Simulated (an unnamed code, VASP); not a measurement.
**BaF2 (Frankdicksonite) in two plane-wave programs**

Aim: how closely do two programs agree when they are given the same cell, functional and k mesh?

Method: plane waves, with VASP 6.6.1 beside it; single point at PBE, in the unnamed code.

### 1. The structure

It takes space group Fm-3m (No. 225, cubic). The conventional cell has a = 6.200 Å, b = 6.200 Å, c = 6.200 Å, α = 90.00°, β = 90.00°, γ = 90.00°. Ba has 8 F at 2.68 Å nearest. Nearest to F lie 4 Ba at 2.68 Å. Farther neighbours and most contacts between anions are not listed.

### 2. The unnamed code: single point, PBE

The unnamed code runs on its default PAW (the set named soft_2) files.

A single point gives forces, pressure and levels at one fixed geometry, so differences don't come from the geometry; what else differs is listed under the comparison.

Contents of input.yaml:

```yaml
crystal:
  lattice:
    - [0.0, 3.10005, 3.10005]
    - [3.10005, 0.0, 3.10005]
    - [3.10005, 3.10005, 0.0]
  atoms:
    - { symbol: Ba, position: [0.0, 0.0, 0.0] }
    - { symbol: F, position: [0.75, 0.75, 0.75] }
    - { symbol: F, position: [0.25, 0.25, 0.25] }
hamiltonian:
  xc: pbe
  pseudopotentials: { kind: paw }
kpoints:
  mp_grid: { grid: [5, 5, 5] }
scf:
  occupations: { method: gaussian, width: 0.01 }
  n_extra_bands: 4
output:
  forces: true
  stress: true
  eigenvalues: true
```

Launch:

```console
$ dft run input.yaml --threads 2 --pin off --max-ram 4608MiB --backend cpu --events-out ev --progress --plain --runs-dir out
```

Numbers of over 12 decimals in the logs are rounded to 6 here.

The program printed:

```text
scf.n_extra_bands = 4 over 12 filled bands (N_el = 24.0): the run solves 16 bands
Engine: dft, x86_64-unknown-linux-gnu
Pseudopotentials: kind: paw
Pseudopotential: Ba, paw, valence charge 10, recommended cutoff 420 eV (normal), Ba.paw
Pseudopotential: F, paw, valence charge 7, recommended cutoff 420 eV (normal), F.paw
Functional definition: PBE
  parameter kappa = 0.804
  parameter beta = 0.066725
  exchange = pbe_x(kappa = kappa, mu = beta*pi^2/3)
  correlation = pbe_c(beta = beta)
Crystal: 3 atoms, lattice volume = 59.585 Å³
Basis set: ecut = 420 eV, 1211 PW (Γ), exchange–correlation on 60×60×60 points (8 copies of the dense FFT grid, shifted against one another)
Bands: 16, of which v1, the nominal top of the filled ones, is band 12 counted from 1 (11 counted from 0)
Symmetry: 48 space group operations
Space group: Fm-3m (ITA 225), of the structure as read, at distance tolerance 3.9e-5 Å
k-points: 10 of 125
Non-local potential: Ba, projectors of the file, l = 0: 3, l = 1: 2, l = 2: 2, l = 3: 2
Non-local potential: F, projectors of the file, l = 0: 2, l = 1: 2, l = 2: 1
PAW form: soft (Blöchl's): semilocal exchange-correlation on the pseudo side does not see the compensation charge
PAW one-centre angular grid: Ba, 194 points (default); XC on 64 Gauss nodes
PAW one-centre angular grid: F, 110 points (default); XC on 64 Gauss nodes
Initial density: superposition of atomic densities (neutral atoms: chi_scale 0, normalization atom), corrected by the library's trained network
Initial wavefunctions: pseudopotential atomic-orbital guess
Functional: x = pbe(κ = 0.804, μ = 0.219515), c = pbe(β = 0.066725)
SCF iter   1: F=—  HF=-7572.403746 eV  |F-HF|=—  |Δ(HF+E_count)|=         —  Δρ=6.55e-4  dr2=2.13e-4  ethr=1.77e-3  ⟨swp⟩=8.4  Hψ=1148  notcnv=0
preconditioner: auto → none  [insulator: Δε(μ)=6.827 eV  Ē_g=16.742 eV  σ=0.010 eV  W_gap=1.00  n_scr=14 (ndim 8)  ℏωp=23.6 eV  f_vac=0.138  D(μ)=0.00/eV (n_scr^D=0)  ε∞_Penn≈3.0]
SCF iter   2: F=—  HF=-7572.404235 eV  |F-HF|=—  |Δ(HF+E_count)|=   4.89e-4  Δρ=9.80e-4  dr2=3.89e-4  ethr=8.86e-7  ⟨swp⟩=2.5  Hψ=407  notcnv=0
SCF iter   3: F=—  HF=-7572.404186 eV  |F-HF|=—  |Δ(HF+E_count)|=   4.93e-5  Δρ=2.72e-4  dr2=3.10e-5  ethr=8.86e-7  ⟨swp⟩=2.0  Hψ=253  notcnv=0
SCF iter   4: F=—  HF=-7572.404356 eV  |F-HF|=—  |Δ(HF+E_count)|=   1.70e-4  Δρ=1.67e-4  dr2=1.45e-5  ethr=1.29e-7  ⟨swp⟩=2.3  Hψ=312  notcnv=0
SCF iter   5: F=—  HF=-7572.404353 eV  |F-HF|=—  |Δ(HF+E_count)|=   2.51e-6  Δρ=7.36e-5  dr2=2.61e-6  ethr=6.04e-8  ⟨swp⟩=2.5  Hψ=216  notcnv=0
SCF iter   6: F=—  HF=-7572.404353 eV  |F-HF|=—  |Δ(HF+E_count)|=   5.22e-7  Δρ=2.95e-5  dr2=4.50e-7  ethr=1.09e-8  ⟨swp⟩=2.6  Hψ=213  notcnv=0
SCF iter   7: F=-7572.404352 eV  HF=-7572.404352 eV  |F-HF|=2.84e-8  |Δ(HF+E_count)|=   1.14e-7  Δρ=7.84e-6  dr2=3.19e-8  ethr=4.17e-10  ⟨swp⟩=3.0  Hψ=653  notcnv=0
SCF 1 converged in 7 iterations: F = -7572.404352 eV  dr2 = 3.19e-8
  greatest PAW one-centre occupation: 0.955 electrons in one spin orbital (limit 2), on the Ba atom at site 0 (counted from 0), in its partial waves of l = 0
SCF converged after 7 iterations
Free energy (F): -7572.404352 eV
Harris-Foulkes:  -7572.404352 eV  (|F-HF|=2.84e-8)
Internal energy: -7572.404352 eV  (E = F + TS)
E sigma→0 (E₀):  -7572.404352 eV
Fermi energy:    6.542429 eV
--- Per-component energies (eV) ---
  E_band       = -101.601489
  E_kinetic    = 583.814104
  E_local      = -1550.071666  (includes V_loc(G=0)·N_el)
  E_nonlocal   = 203.535482
  E_hartree    = 585.981182
  E_xc         = -330.125243
  E_vxc        = -343.236556  (∫ρ·V_xc dr)
  E_paw        = -5626.601338  (= ΣΔE_a)
  E_vpaw       = -167.602135  (= ΣTr[D̂ρ^β])
  E_aug_tail   = 0.004137  (compensation charges beyond the density's cutoff)
  E_ewald      = -1438.941011
  E_smearing   = -0.000000  (= −TS)
  E_closure    = 0.000000  (closes the sum)
  Σ components = -7572.404352   (vs F -7572.404352, Δ=0.00e0)
--- Forces (eV/Å), atoms counted from 1 ---
  atom   1  Ba    -0.00000000     0.00000000    -0.00000000
  atom   2  F     -0.00000000    -0.00000000    -0.00000000
  atom   3  F      0.00000000    -0.00000000     0.00000000
  max |Σ_I F_I| component: 9.25e-18 eV/Å
--- Stress (GPa, compression-positive) ---
        1.270865      -0.000000       0.000000
        0.000000       1.270865      -0.000000
        0.000000      -0.000000       1.270865
  P = ⅓ Tr σ = 1.2709 GPa (12.709 kbar)
--- Band table (eV; the first three rows and the last of 10) ---
  k-point 0: bands = [... 8 lower, 1.6532, 3.0331, 3.0331, 3.0331, 9.9594, 12.3997, 12.3997, 14.5874]
  k-point 1: bands = [... 8 lower, 2.0323, 2.8024, 2.9904, 2.9904, 10.7715, 12.3671, 12.3671, 14.1257]
  k-point 2: bands = [... 8 lower, 2.5117, 2.6627, 2.9536, 2.9536, 11.9631, 12.3775, 12.3775, 13.1037]
  k-point 9: bands = [... 8 lower, 2.5287, 2.8291, 2.8345, 3.0182, 10.8181, 12.9134, 12.9176, 13.3138]
```

Wall time 0.42 s (2 threads of Intel Xeon Platinum 8488C (Sapphire Rapids), shared host); peak memory 0.36 GiB; 0.7 s of CPU time.

The run ends at a pressure of 1.27 GPa.

### 3. VASP: single point, PBE

The same cell, functional, mesh and smearing now go to VASP, with its own data sets and cutoff.

Lines of VASP's logs that name or quote its potential files are left out.

Contents of INCAR:

```
SYSTEM = BaF2
PREC = Accurate
ENCUT = 520
EDIFF = 1E-07
NELM = 100
ISMEAR = 0
SIGMA = 0.01
LREAL = .FALSE.
ALGO = Normal
GGA = PE
NBANDS = 18
LORBIT = 11
LWAVE = .FALSE.
LCHARG = .FALSE.
KPAR = 2
```

Contents of POSCAR:

```
BaF2
1.0
    0.0000000000      3.1000500000      3.1000500000
    3.1000500000      0.0000000000      3.1000500000
    3.1000500000      3.1000500000      0.0000000000
Ba F
1 2
Direct
    0.0000000000      0.0000000000      0.0000000000
    0.7500000000      0.7500000000      0.7500000000
    0.2500000000      0.2500000000      0.2500000000
```

Contents of KPOINTS:

```
Automatic mesh
0
Gamma
5 5 5
0 0 0
```

PAW data sets: Ba_sv and F (PBE family, release 64).

Launch:

```console
$ mpirun -np 2 vasp_std
```

The program printed:

```text
[banner, memory and clock lines left out]
running    2 mpi-ranks, on    1 nodes
 distrk:  each k-point on    1 cores,    2 groups
 distr:  one band on    1 cores,    1 groups

 POSCAR found type information on POSCAR BaF
 POSCAR found :  2 types and       3 ions
 LDA part: xc-table for (Slater+PW92), standard interpolation
 POSCAR, INCAR and KPOINTS ok, starting setup
 FFT: planning ... GRIDC
 FFT: planning ... GRID_SOFT
 FFT: planning ... GRID
 WAVECAR not read
 entering main loop
       N       E                     dE             d eps       ncg     rms          rms(c)
DAV:   1     0.147576583459E+03    0.14758E+03   -0.13282E+04   360   0.125E+03
DAV:   2    -0.114609903181E+02   -0.15904E+03   -0.15540E+03   460   0.270E+02
DAV:   3    -0.187478478483E+02   -0.72869E+01   -0.72641E+01   412   0.598E+01
DAV:   4    -0.188732226136E+02   -0.12537E+00   -0.12526E+00   468   0.775E+00
DAV:   5    -0.188774343036E+02   -0.42117E-02   -0.42113E-02   448   0.103E+00    0.857E+00
DAV:   6    -0.170843559327E+02    0.17931E+01   -0.80747E+00   374   0.225E+01    0.423E+00
DAV:   7    -0.170811545013E+02    0.32014E-02   -0.31360E-01   392   0.443E+00    0.219E+00
DAV:   8    -0.170990974359E+02   -0.17943E-01   -0.63831E-02   400   0.274E+00    0.300E-01
DAV:   9    -0.171056853087E+02   -0.65879E-02   -0.12525E-02   414   0.789E-01    0.136E-01
DAV:  10    -0.171086803256E+02   -0.29950E-02   -0.35854E-03   388   0.409E-01    0.480E-02
DAV:  11    -0.171086730862E+02    0.72394E-05   -0.39251E-04   462   0.151E-01    0.269E-02
DAV:  12    -0.171086829849E+02   -0.98987E-05   -0.93278E-05   380   0.679E-02    0.245E-03
DAV:  13    -0.171086834310E+02   -0.44606E-06   -0.14392E-06   454   0.968E-03    0.198E-03
DAV:  14    -0.171086839057E+02   -0.47471E-06   -0.17637E-07   334   0.334E-03    0.106E-03
DAV:  15    -0.171086839566E+02   -0.50864E-07   -0.16558E-07   322   0.287E-03
   1 F= -.17108684E+02 E0= -.17108684E+02  d E =-.501024E-28
```

From OUTCAR (step 3):

```text
ion  position               nearest neighbor table
   1  0.000  0.000  0.000-   2 2.68   2 2.68   2 2.68   3 2.68   3 2.68   3 2.68   2 2.68   3 2.68

  LATTYP: Found a face centered cubic cell.
 ALAT       =     6.2001000000

 Subroutine GETGRP returns: Found 48 space group operations
 (whereof 48 operations were pure point group operations)

The static configuration has the point symmetry O_h .

 Found     10 irreducible k-points:

   k-points           NKPTS =     10   k-points in BZ     NKDIM =     10   number of bands    NBANDS=     18

   dimension x,y,z NGX =    36 NGY =   36 NGZ =   36
   dimension x,y,z NGXF=    72 NGYF=   72 NGZF=   72

   ENCUT  =  520.0 eV  38.22 Ry    6.18 a.u.   8.15  8.15  8.15*2*pi/ulx,y,z

   NELECT =      24.0000    total number of electrons

 k-points in reciprocal lattice and weights: Automatic mesh
   0.00000000  0.00000000  0.00000000       0.008
   0.20000000  0.00000000  0.00000000       0.064
   0.40000000  0.00000000  0.00000000       0.064
   0.20000000  0.20000000  0.00000000       0.048
   0.40000000  0.20000000  0.00000000       0.192
  -0.40000000  0.20000000  0.00000000       0.192
  -0.20000000  0.20000000  0.00000000       0.096
   0.40000000  0.40000000  0.00000000       0.048
  -0.40000000  0.40000000  0.00000000       0.096
  -0.40000000  0.40000000  0.20000000       0.192

 average (electrostatic) potential at core
       1 -37.0143       2 -77.5433       3 -77.5433

 E-fermi :  -1.9940

 k-point     1 :       0.0000    0.0000    0.0000
  band No.  band energies     occupation
    ...
      8      -3.5655      2.00000
      9      -3.5655      2.00000
     10      -2.1479      2.00000
     11      -2.1479      2.00000
     12      -2.1479      2.00000
     13       4.6912      0.00000
     14       7.1079      0.00000
     15       7.1079      0.00000
     16       9.3151      0.00000
     17       9.3151      0.00000
    ...

 k-point     2 :       0.2000    0.0000    0.0000
  band No.  band energies     occupation
    ...
      8      -3.4116      2.00000
      9      -3.1778      2.00000
     10      -2.3914      2.00000
     11      -2.1964      2.00000
     12      -2.1964      2.00000
     13       5.5078      0.00000
     14       7.0908      0.00000
     15       7.0908      0.00000
     16       8.8904      0.00000
     17       9.3538      0.00000
    ...

 k-point     3 :       0.4000    0.0000    0.0000
  band No.  band energies     occupation
    ...
      8      -3.1919      2.00000
      9      -2.6974      2.00000
     10      -2.5311      2.00000
     11      -2.2377      2.00000
     12      -2.2377      2.00000
     13       6.7344      0.00000
     14       7.0977      0.00000
     15       7.0977      0.00000
     16       8.0460      0.00000
     17       9.4743      0.00000
    ...

  Total        0.8755083      0.8755083      0.8755083      0.0000000      0.0000000     -0.0000000
  in kB       23.5415346     23.5415346     23.5415346      0.0000000      0.0000000     -0.0000000
  external PRESSURE =      23.5415346 kB  Pullay stress =       0.0000000 kB

  energy-cutoff  :      520.00
  volume of cell :       59.58
      direct lattice vectors                 reciprocal lattice vectors
     0.000000000  3.100050000  3.100050000    -0.161287721  0.161287721  0.161287721
     3.100050000  0.000000000  3.100050000     0.161287721 -0.161287721  0.161287721
     3.100050000  3.100050000  0.000000000     0.161287721  0.161287721 -0.161287721

 POSITION                                       TOTAL-FORCE (eV/Angst)
 -----------------------------------------------------------------------------------
      0.00000      0.00000      0.00000         0.000000      0.000000     -0.000000
      4.65008      4.65008      4.65008         0.000000      0.000000      0.000000
      1.55002      1.55002      1.55002        -0.000000     -0.000000     -0.000000
 -----------------------------------------------------------------------------------
    total drift:                                0.000000      0.000000      0.000000

  FREE ENERGIE OF THE ION-ELECTRON SYSTEM (eV)
  ---------------------------------------------------
  free  energy   TOTEN  =       -17.1086839566 eV

  energy  without entropy=      -17.1086839566  energy(sigma->0) =      -17.10868396

 total charge
# of ion       s       p       d       tot
------------------------------------------
    1        1.999   5.651   0.231   7.881
    2        1.735   4.362   0.000   6.097
    3        1.735   4.362   0.000   6.097
--------------------------------------------------
tot          5.468  14.374   0.231  20.074

[... 3 further parts left out ...]
```

The run ends at a pressure of 2.35 GPa.

### 4. Comparison

Known differences besides the PAW data sets themselves: the cutoff is 420 eV in the unnamed code and 520 eV in VASP; VASP leaves aspherical gradient terms in its spheres out (LASPH is not set), the unnamed code keeps them. Total energies have different zeros and are not compared.

Both answers:

```tsv
quantity	unnamed code	VASP	difference
pressure (GPa)	1.27	2.35	-1.08
gap on the k mesh (eV)	6.834	6.761	+0.073
```

The unnamed code's pressure holds a Pulay correction of 0.39 GPa; VASP's holds none.

### 5. Further runs

The difference is large enough to ask for its cause, so further runs change the set-up of one program at a time, as the table lists.

```tsv
run	difference in pressure (GPa)
as above	-1.1
The unnamed code's larger PAW set (cutoff 1300 eV)	-1.1
norm-conserving potentials (cutoff 1320 eV)	-1.1
```

Wall times of the further runs, in the table's order: the unnamed code 1.5 s and the unnamed code 1.8 s, on 2 threads of Intel Xeon Platinum 8488C (Sapphire Rapids), shared host.

### 6. What came out

```
difference in pressure (single point, PBE)          : -1.1 GPa
difference in gap on the k mesh (single point, PBE) : 0.073 eV
```

The difference in pressure is -1.1 GPa (single point, PBE), beyond the 1 GPa picked in this series as the mark of a large difference. For single point, PBE: no further run halves the difference in pressure; only the unnamed code's side was varied, and the unnamed code's runs with other potentials lie closer to each other than to VASP, which for this quantity points to VASP's side; this was not tested here. Differences of this kind measure data sets and numerical settings, not the functional's error against experiment.

[Lines on the potential files, build, host, timing and source positions are cut from VASP's logs without a mark.]

[Logs are printed without paths, hosts, clocks, repeated set-up lines and the standing remarks that a program may print on its own settings, such as how far it seeks lower states.]

[Hosts, paths, dates, database ids (printed as entryN), source tags and the programs' standing remarks are cut or masked in the printed files.]
